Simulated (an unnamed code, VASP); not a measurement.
# Cross-check of ZnGeP2 between VASP and the unnamed code, part 3 of 3

One calculation is typed for both programs; each brings its own data sets. How far apart do they land? The cell is taken from a series of runs on this material, whose earlier steps may have relaxed, scaled, displaced or heated it; both programs get it as it stands.

VASP 6.6.1 and the unnamed code.

So far: Starting point; the unnamed code: relaxation of cell and atoms, LDA, pair 1; VASP: relaxation of cell and atoms, LDA, pair 1; Comparison; VASP: relaxation of cell and atoms, LDA, pair 2; the unnamed code: relaxation of cell and atoms, LDA, pair 2.

## Step 8: unnamed code: relaxation of cell and atoms, LDA, pair 3

Level of this step: the unnamed code beside VASP: Kohn-Sham DFT, plane waves, LDA (unnamed code).

The relaxed volume is the usual yardstick between codes: in a stiff, nearly cubic crystal its relative difference is about their pressure difference at one cell divided by the bulk modulus.

The cell is taken from a series of runs on this material, whose earlier steps may have relaxed, scaled, displaced or heated it; both programs get it as it stands.

Contents of input.yaml:

```yaml
crystal:
  lattice:
    - [-2.6869410905, 2.6869410905, 5.312350717]
    - [2.6869410905, -2.6869410905, 5.312350717]
    - [2.6869410905, 2.6869410905, -5.312350717]
  atoms:
    - { symbol: P, position: [0.375, 0.3753715866, 0.5003715866] }
    - { symbol: P, position: [0.6246284134, 0.125, 0.9996284134] }
    - { symbol: P, position: [0.875, 0.8746284134, 0.4996284134] }
    - { symbol: P, position: [0.1253715866, 0.625, 0.0003715866] }
    - { symbol: Zn, position: [0.0, 0.0, 0.0] }
    - { symbol: Zn, position: [0.75, 0.25, 0.5] }
    - { symbol: Ge, position: [0.5, 0.5, 0.0] }
    - { symbol: Ge, position: [0.25, 0.75, 0.5] }
kpoints:
  mp_grid: { grid: [12, 12, 12] }
hamiltonian:
  xc: lda
  pseudopotentials: { kind: paw, paw: { folder: soft_1 }, xc_functional: pbe }
scf:
  occupations: { method: fixed }
output:
  forces: true
  stress: true
  eigenvalues: true
relax:
  adjacent_minimum: "off"
  f_tol: 0.001
  max_steps: 60
  cell: { stress_tol: 0.01 }
```

Command:

```
dft run input.yaml --threads 4 --pin off --max-ram 16384MiB --backend cpu --events-out ev --progress --plain --runs-dir out
```

Numbers of over 12 decimals in the logs are rounded to 6 here.

Output:

```text
[...]
Crystal: 8 atoms, lattice volume = 153.413 Å³
Basis set: ecut = 420 eV, 2969 PW (Γ)
Bands: 44, of which v1, the nominal top of the filled ones, is band 36 counted from 1 (35 counted from 0)
Symmetry: 8 space group operations
[...]
k-points: 163 of 1728 (time reversal used)
[...]
atoms:
    - { symbol: P, position: [0.375, 0.3753715866, 0.5003715866] }
    - { symbol: P, position: [0.624628, 0.125000, 0.999628] }
    - { symbol: P, position: [0.875, 0.874628, 0.499628] }
    - { symbol: P, position: [0.1253715866, 0.625, 0.000371587] }
    - { symbol: Zn, position: [0.0, 0.0, 0.0] }
    - { symbol: Zn, position: [0.750000, 0.250000, 0.500000] }
    - { symbol: Ge, position: [0.5, 0.5, 0.0] }
    - { symbol: Ge, position: [0.250000, 0.750000, 0.500000] }
[key lines of the parts left out:]
SCF converged after 7 iterations
Free energy (F): -17829.553264 eV
Fermi energy:    7.643832 eV
P = ⅓ Tr σ = -0.0014 GPa (-0.014 kbar)
```

Run time: 54 s. Hardware: 4 threads of Intel Xeon Platinum 8124M at 3.00GHz (Skylake/Cascade Lake), shared host; peak memory 1.1 GiB.

## Step 9: VASP: relaxation of cell and atoms, LDA, pair 3

The same cell, functional (in two slightly different forms) and mesh now go to VASP, with its own data sets.

Contents of INCAR:

```
SYSTEM = ZnGeP2
PREC = Accurate
ENCUT = 500
EDIFF = 1E-07
NELM = 120
ISMEAR = 0
SIGMA = 0.01
LREAL = .FALSE.
ALGO = Normal
GGA = PW92
NBANDS = 44
LORBIT = 11
LWAVE = .FALSE.
LCHARG = .FALSE.
ISIF = 3
IBRION = 2
NSW = 80
EDIFFG = -0.005
LASPH = .TRUE.
GGA_COMPAT = .FALSE.
NELMIN = 4
EFERMI = MIDGAP
KPAR = 2
```

Contents of POSCAR:

```
ZnGeP2
1.0
   -2.6869410000      2.6869410000      5.3123510000
    2.6869410000     -2.6869410000      5.3123510000
    2.6869410000      2.6869410000     -5.3123510000
P Zn Ge
4 2 2
Direct
    0.3750000000      0.3753715192      0.5003715192
    0.6246284808      0.1250000000      0.9996284808
    0.8750000000      0.8746284808      0.4996284808
    0.1253715191      0.6250000000      0.0003715191
    1.0000000000      1.0000000000      0.0000000000
    0.7500000000      0.2500000000      0.5000000000
    0.5000000000      0.5000000000      0.0000000000
    0.2500000000      0.7500000000      0.5000000000
```

Contents of KPOINTS:

```
Automatic mesh
0
Gamma
12 12 12
0 0 0
```

The projector-augmented-wave data sets are P, Zn and Ge_d (LDA family, release 64).

Command:

```
mpirun -np 2 vasp_std
```

Output:

```text
[... set-up lines as in an earlier step ...]
 entering main loop
       N       E                     dE             d eps       ncg     rms          rms(c)
DAV:   1     0.680876938164E+03    0.68088E+03   -0.32806E+04 17256   0.296E+03
DAV:   2     0.841431170437E+02   -0.59673E+03   -0.57781E+03 14344   0.810E+02
DAV:   3    -0.333768843693E+02   -0.11752E+03   -0.11538E+03 15624   0.206E+02
DAV:   4    -0.411891640811E+02   -0.78123E+01   -0.77726E+01 17656   0.589E+01
[...]
DAV:  14    -0.399439338596E+02   -0.34851E-06   -0.51518E-06 19008   0.124E-02    0.284E-03
DAV:  15    -0.399439337848E+02    0.74777E-07   -0.10818E-06 16932   0.113E-02    0.784E-04
DAV:  16    -0.399439337636E+02    0.21224E-07   -0.11888E-07  8900   0.488E-03
   1 F= -.39943934E+02 E0= -.39943934E+02  d E =-.399439E+02
[...]
2 F= -.39944061E+02 E0= -.39944061E+02  d E =-.127286E-03
[...]
3 F= -.39944061E+02 E0= -.39944061E+02  d E =-.127610E-03
[...]
4 F= -.39944093E+02 E0= -.39944093E+02  d E =-.312531E-04
 trial-energy change:   -0.000031  1 .order   -0.000033   -0.000071    0.000006
 step:   0.9218(harm=  0.9298)  dis= 0.00091  next Energy=   -39.944093 (dE=-0.315E-04)
 reached required accuracy - stopping structural energy minimisation
```

Hardware: 2 MPI ranks of Intel Xeon Platinum 8375C at 2.90GHz (Ice Lake), shared host.

Parts of OUTCAR (step 9):

```text
  Total        0.0173785      0.0173785      0.0012237      0.0000000     -0.0000000      0.0000000
  in kB        0.1813243      0.1813243      0.0127675      0.0000000     -0.0000000      0.0000000
  external PRESSURE =       0.1251387 kB  Pullay stress =       0.0000000 kB

 POSITION                                       TOTAL-FORCE (eV/Angst)
 -----------------------------------------------------------------------------------
      1.34820      1.34391      1.32845        -0.000237     -0.000000      0.000000
      1.34391      4.02745     -1.32845         0.000000      0.000237     -0.000000
      1.33962      1.34391      6.64226         0.000237     -0.000000     -0.000000
      1.34391     -1.33962      3.98536         0.000000     -0.000237      0.000000
      2.68782     -2.68782      5.31381         0.000000     -0.000000      0.000000
     -0.00000      2.68782      2.65691         0.000000     -0.000000      0.000000
      0.00000      0.00000      5.31381        -0.000000     -0.000000     -0.000000
      2.68782     -0.00000      2.65691        -0.000000      0.000000      0.000000
 -----------------------------------------------------------------------------------
    total drift:                               -0.000004     -0.000004     -0.000005

  FREE ENERGIE OF THE ION-ELECTRON SYSTEM (eV)
  ---------------------------------------------------
  free  energy   TOTEN  =       -39.9440926271 eV

  energy  without entropy=      -39.9440926271  energy(sigma->0) =      -39.94409263

[... 1 part as in an earlier step ...]

[... 3 further parts left out ...]
[key lines of the parts left out:]
E-fermi :   5.1262
```

## Step 10: Comparison

The two programs side by side:

```
                                         quantity  unnamed   VASP  difference
                                      volume (Å³)  153.41  153.56     -0.09 %
edge a after relaxation, in the typed setting (Å)   6.532   6.533     -0.03 %
```

## Step 11: Results

- difference in volume (relaxation of cell and atoms, LDA, pair 1): -0.096 %
- difference in volume (relaxation of cell and atoms, LDA, pair 2): -0.092 %
- difference in volume (relaxation of cell and atoms, LDA, pair 3): -0.093 %

What this shows: The difference in volume is -0.096 % (relaxation of cell and atoms, LDA, pair 1), within the 1.2 % picked in this series as the mark of a large difference, as far as the stopping tolerances let one tell. 1 further pair of this series is not shown here. Such differences can come from data sets, numerical settings and the points named under the comparisons, not from the functional's error against experiment.

[Lines on the potential files, build, host, timing and source positions are cut from VASP's logs without a mark.]

[Logs are printed without paths, hosts, clocks, repeated set-up lines and the standing remarks that a program may print on its own settings, such as how far it seeks lower states.]

[Hosts, paths, dates, database ids (printed as entryN), source tags and the programs' standing remarks are cut or masked in the printed files.]

[VASP runs that did not converge can be left out without a line of their own.]
